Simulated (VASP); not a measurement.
# Ca2Zn (P4_2/mnm) in VASP: a series of runs, part 2 of 2

VASP 6.6.1.

**3. Single point, PBEsol**

INCAR

```
  ALGO = Normal
  EDIFF = 1E-6
  ENCUT = 520
  GGA = PS
  ISIF = 2
  ISMEAR = 1
  LASPH = True
  LCHARG = False
  LREAL = False
  LWAVE = False
  NBANDS = 41
  NELM = 100
  PREC = Accurate
  SIGMA = 0.15
```

KPOINTS

```
k-points
0
Gamma
  4 4 7
```

POSCAR

```
Ca2Zn
1.0
    7.3889356981      0.0000000000      0.0000000000
    0.0000000000      7.3889356981      0.0000000000
    0.0000000000      0.0000000000      3.9608228173
Ca Zn
4 2
Direct
    0.2838585788      0.2838585788      0.0000000000
    0.7161414212      0.7161414212      0.0000000000
    0.2161414212      0.7838585788      0.5000000000
    0.7838585788      0.2161414212      0.5000000000
    0.0000000000      0.0000000000      0.0000000000
    0.5000000000      0.5000000000      0.5000000000
```

Potentials or basis: VASP PAW PBE potentials, release 64 (Ca_sv, Zn).

Started as:

```bash
$ cat potpaw_PBE.64/Ca_sv/POTCAR potpaw_PBE.64/Zn/POTCAR > POTCAR
$ mpirun -np 1 vasp_std > vasp.out
```

OUTCAR:

```text
EDIFF = 1E-6
   ENCUT = 520
   GGA = PS
   ISIF = 2
   ISMEAR = 1
   LASPH = True
   LREAL = False
   NELM = 100
   PREC = Accurate

 ion  position               nearest neighbor table
   1  0.284  0.284  0.000-   5 2.97   6 3.00   6 3.00
   2  0.716  0.716  0.000-   5 2.97   6 3.00   6 3.00
   3  0.216  0.784  0.500-   6 2.97   5 3.00   5 3.00
   4  0.784  0.216  0.500-   6 2.97   5 3.00   5 3.00
   5  0.000  0.000  0.000-   1 2.97   2 2.97   3 3.00   4 3.00   3 3.00   4 3.00
   6  0.500  0.500  0.500-   3 2.97   4 2.97   1 3.00   2 3.00   1 3.00   2 3.00

  LATTYP: Found a simple tetragonal cell.
 ALAT       =     7.3889356981
 C/A-ratio  =     0.5360478124

  Lattice vectors:

 A1 = (   7.3889356981,   0.0000000000,   0.0000000000)
 A2 = (   0.0000000000,   7.3889356981,   0.0000000000)
 A3 = (   0.0000000000,   0.0000000000,   3.9608228173)

Analysis of symmetry for initial positions (statically):
=====================================================================
 Subroutine PRICEL returns:
 Original cell was already a primitive cell.

 Routine SETGRP: Setting up the symmetry group for a
 simple tetragonal supercell.

 Subroutine GETGRP returns: Found 16 space group operations
 (whereof  8 operations were pure point group operations)
 out of a pool of 16 trial point group operations.

The static configuration has the point symmetry D_2h.
 The point group associated with its full space group is D_4h.

Analysis of symmetry for dynamics (positions and initial velocities):
=====================================================================
 Subroutine PRICEL returns:
 Original cell was already a primitive cell.

 Routine SETGRP: Setting up the symmetry group for a
 simple tetragonal supercell.

 Subroutine GETGRP returns: Found 16 space group operations
 (whereof  8 operations were pure point group operations)
 out of a pool of 16 trial point group operations.

The dynamic configuration has the point symmetry D_2h.
 The point group associated with its full space group is D_4h.

 Subroutine INISYM returns: Found 16 space group operations
 (whereof  8 operations are pure point group operations),
 and found     1 'primitive' translations

----------------------------------------------------------------------------------------

                                     Primitive cell

  volume of cell :     216.2466

  direct lattice vectors                    reciprocal lattice vectors
     7.388935698  0.000000000  0.000000000     0.135337488  0.000000000  0.000000000
     0.000000000  7.388935698  0.000000000     0.000000000  0.135337488  0.000000000
     0.000000000  0.000000000  3.960822817     0.000000000  0.000000000  0.252472793

  length of vectors
     7.388935698  7.388935698  3.960822817     0.135337488  0.135337488  0.252472793

  position of ions in fractional coordinates (direct lattice)
     0.283858579  0.283858579  0.000000000
     0.716141421  0.716141421  0.000000000
     0.216141421  0.783858579  0.500000000
     0.783858579  0.216141421  0.500000000
     0.000000000  0.000000000  0.000000000
[... 34 lines left out ...]

 Found     24 irreducible k-points:

 Following reciprocal coordinates:
            Coordinates               Weight
  0.000000  0.000000  0.000000      1.000000
  0.250000  0.000000  0.000000      4.000000
  0.500000  0.000000  0.000000      2.000000
  0.250000  0.250000  0.000000      4.000000
  0.500000  0.250000  0.000000      4.000000
  0.500000  0.500000  0.000000      1.000000
[... 16 lines left out ...]
  0.500000  0.250000  0.428571      8.000000
  0.500000  0.500000  0.428571      2.000000
   k-points           NKPTS =     24   k-points in BZ     NKDIM =     24   number of bands    NBANDS=     41
   number of dos      NEDOS =    301   number of ions     NIONS =      6
   total plane-waves  NPLWV =  94080
   dimension x,y,z NGX =    56 NGY =   56 NGZ =   30
   dimension x,y,z NGXF=   112 NGYF=  112 NGZF=   60
   ions per type =               4   2
   NGX,Y,Z   is equivalent  to a cutoff of  12.60, 12.60, 12.59 a.u.
   NGXF,Y,Z  is equivalent  to a cutoff of  25.20, 25.20, 25.18 a.u.
 SYSTEM =  unknown system
   PREC   = accura    normal or accurate (medium, high low for compatibility)
   ISTART =      0    job   : 0-new  1-cont  2-samecut
   ICHARG =      2    charge: 1-file 2-atom 10-const
   ISPIN  =      1    spin polarized calculation?
   LNONCOLLINEAR =      F non collinear calculations
   LSORBIT =      F    spin-orbit coupling
   LASPH  =      T    aspherical Exc in radial PAW
   ENCUT  =  520.0 eV  38.22 Ry    6.18 a.u.  13.74 13.74  7.36*2*pi/ulx,y,z
   NELM   =    100;   NELMIN=  2; NELMDL= -5     # of ELM steps
   EDIFF  = 0.1E-05   stopping-criterion for ELM
   LREAL  =      F    real-space projection
   EDIFFG = 0.1E-04   stopping-criterion for IOM
   NSW    =      0    number of steps for IOM
   IBRION =     -1    ionic relax: 0-MD 1-quasi-New 2-CG
   NFREE  =      0    steps in history (QN), initial steepest desc. (CG)
   ISIF   =      2    stress and relaxation
   ISYM   =      2    0-nonsym 1-usesym 2-fastsym
   POTIM  = 0.5000    time-step for ionic-motion
   TEBEG  =    0.0;   TEEND  =   0.0 temperature during run
   PSTRESS=    0.0 pullay stress
   NELECT =      64.0000    total number of electrons
   NUPDOWN=      -1.0000    fix difference up-down
   EMIN   =  10.00;   EMAX   =-10.00  energy-range for DOS
   EFERMI =   0.00;   METHOD = LEGACY
   ISMEAR =     1;   SIGMA  =   0.15  broadening in eV -4-tet -1-fermi 0-gaus
   EFERMI_NEDOS =   21; number of points for ismear=-14 and -15
   IALGO  =     38    algorithm
   IMIX   =      4    mixing-type and parameters
     AMIX     =   0.40;   BMIX     =  1.00
     AMIX_MAG =   1.60;   BMIX_MAG =  1.00
  volume/ion in A,a.u.               =      36.04       243.22
  Fermi-wavevector in a.u.,A,eV,Ry     =   1.090984  2.061661 16.194284  1.190246
  Thomas-Fermi vector in A             =   2.227220
   LORBIT       =      0    0 simple, 1 ext, 2 COOP (PROOUT), +10 PAW based schemes
   GGA     = PS    functional components
   LHFCALC =     F    Hartree Fock is set to
   AEXX    =    0.0000 exact exchange contribution
   IVDW    =     0    specifies the selected vdW correction
   LEPSILON=     F    determine dielectric tensor
   LRPA    =     F    only Hartree local field effects (RPA)
 non-spin polarized calculation
 Methfessel and Paxton  Order N= 1 SIGMA  =   0.15
  energy-cutoff  :      520.00
  volume of cell :      216.25
 maximum number of plane-waves:      5879
 NGX is ok and might be reduce to    56
   NGX = 27   NGY = 27   NGZ = 15

 number of electron      64.0000037 magnetization

 Free energy of the ion-electron system (eV)
  ---------------------------------------------------
  ext. energy  EPLUGINS =         0.00000000
  ---------------------------------------------------
  free energy    TOTEN  =       -11.55291079 eV

  energy without entropy =      -11.55388219  energy(sigma->0) =      -11.55323459

 E-fermi :   1.5167     XC(G=0):  -8.0440

 val. band max:        1.5013044830   @ k =   0.0000   0.0000   0.2857
 cond. band min:       1.5305207488   @ k =   0.2500   0.0000   0.0000
 fundamental gap:      0.0292162658
 Fermi energy:         1.5167013918

 k-point     1 :       0.0000    0.0000    0.0000
  band No.  band energies     occupation
      1     -40.1665      2.00000
      2     -40.1628      2.00000
      3     -40.1628      2.00000
      4     -40.1599      2.00000
      5     -21.3108      2.00000
      6     -21.2889      2.00000
[... 1045 lines left out ...]
     40       3.3610     -0.00000
     41       4.0538     -0.00000

------------------------ aborting loop because EDIFF is reached ----------------------------------------

  FORCE on cell =-STRESS in cart. coord.  units (eV):
  Direction    XX          YY          ZZ          XY          YZ          ZX
  --------------------------------------------------------------------------------------
  -------------------------------------------------------------------------------------
  Total       -1.5169441     -1.5169441      0.0118023      0.0000000      0.0000000      0.0000000
  in kB      -11.2390856    -11.2390856      0.0874437      0.0000000      0.0000000      0.0000000
  external PRESSURE =      -7.4635758 kB  Pullay stress =       0.0000000 kB

 VOLUME and BASIS-vectors are now :
 -----------------------------------------------------------------------------
  energy-cutoff  :      520.00
  volume of cell :      216.25
      direct lattice vectors                 reciprocal lattice vectors
     7.388935698  0.000000000  0.000000000     0.135337488  0.000000000  0.000000000
     0.000000000  7.388935698  0.000000000     0.000000000  0.135337488  0.000000000
     0.000000000  0.000000000  3.960822817     0.000000000  0.000000000  0.252472793

 POSITION                                       TOTAL-FORCE (eV/Angst)
 -----------------------------------------------------------------------------------
      2.09741      2.09741      0.00000        -0.000589     -0.000589     -0.000000
      5.29152      5.29152      0.00000         0.000589      0.000589      0.000000
      1.59706      5.79188      1.98041         0.000589     -0.000589     -0.000000
      5.79188      1.59706      1.98041        -0.000589      0.000589      0.000000
      0.00000      0.00000      0.00000        -0.000000      0.000000     -0.000000
      3.69447      3.69447      1.98041        -0.000000      0.000000     -0.000000
 -----------------------------------------------------------------------------------
    total drift:                               -0.000000      0.000000     -0.000000

  FREE ENERGIE OF THE ION-ELECTRON SYSTEM (eV)
  ---------------------------------------------------
  free  energy   TOTEN  =       -11.5529107893 eV

  energy  without entropy=      -11.5538821907  energy(sigma->0) =      -11.55323459
```

Run time: 1.9 min. Hardware: 1 thread of Intel Xeon Platinum 8375C at 2.90GHz (Ice Lake), shared host; peak memory 0.39 GiB.

What came out:

| Property | Result |
| --- | --- |
| Free energy | -11.5529 eV |
| Pressure | -0.7 GPa |
| Band gap on the k mesh | zero (band 32 reaches 1.66 eV, above the bottom of band 33 at 1.46 eV) |

Caveat: the PAW data sets were made with another functional, which shifts forces and pressure a little.
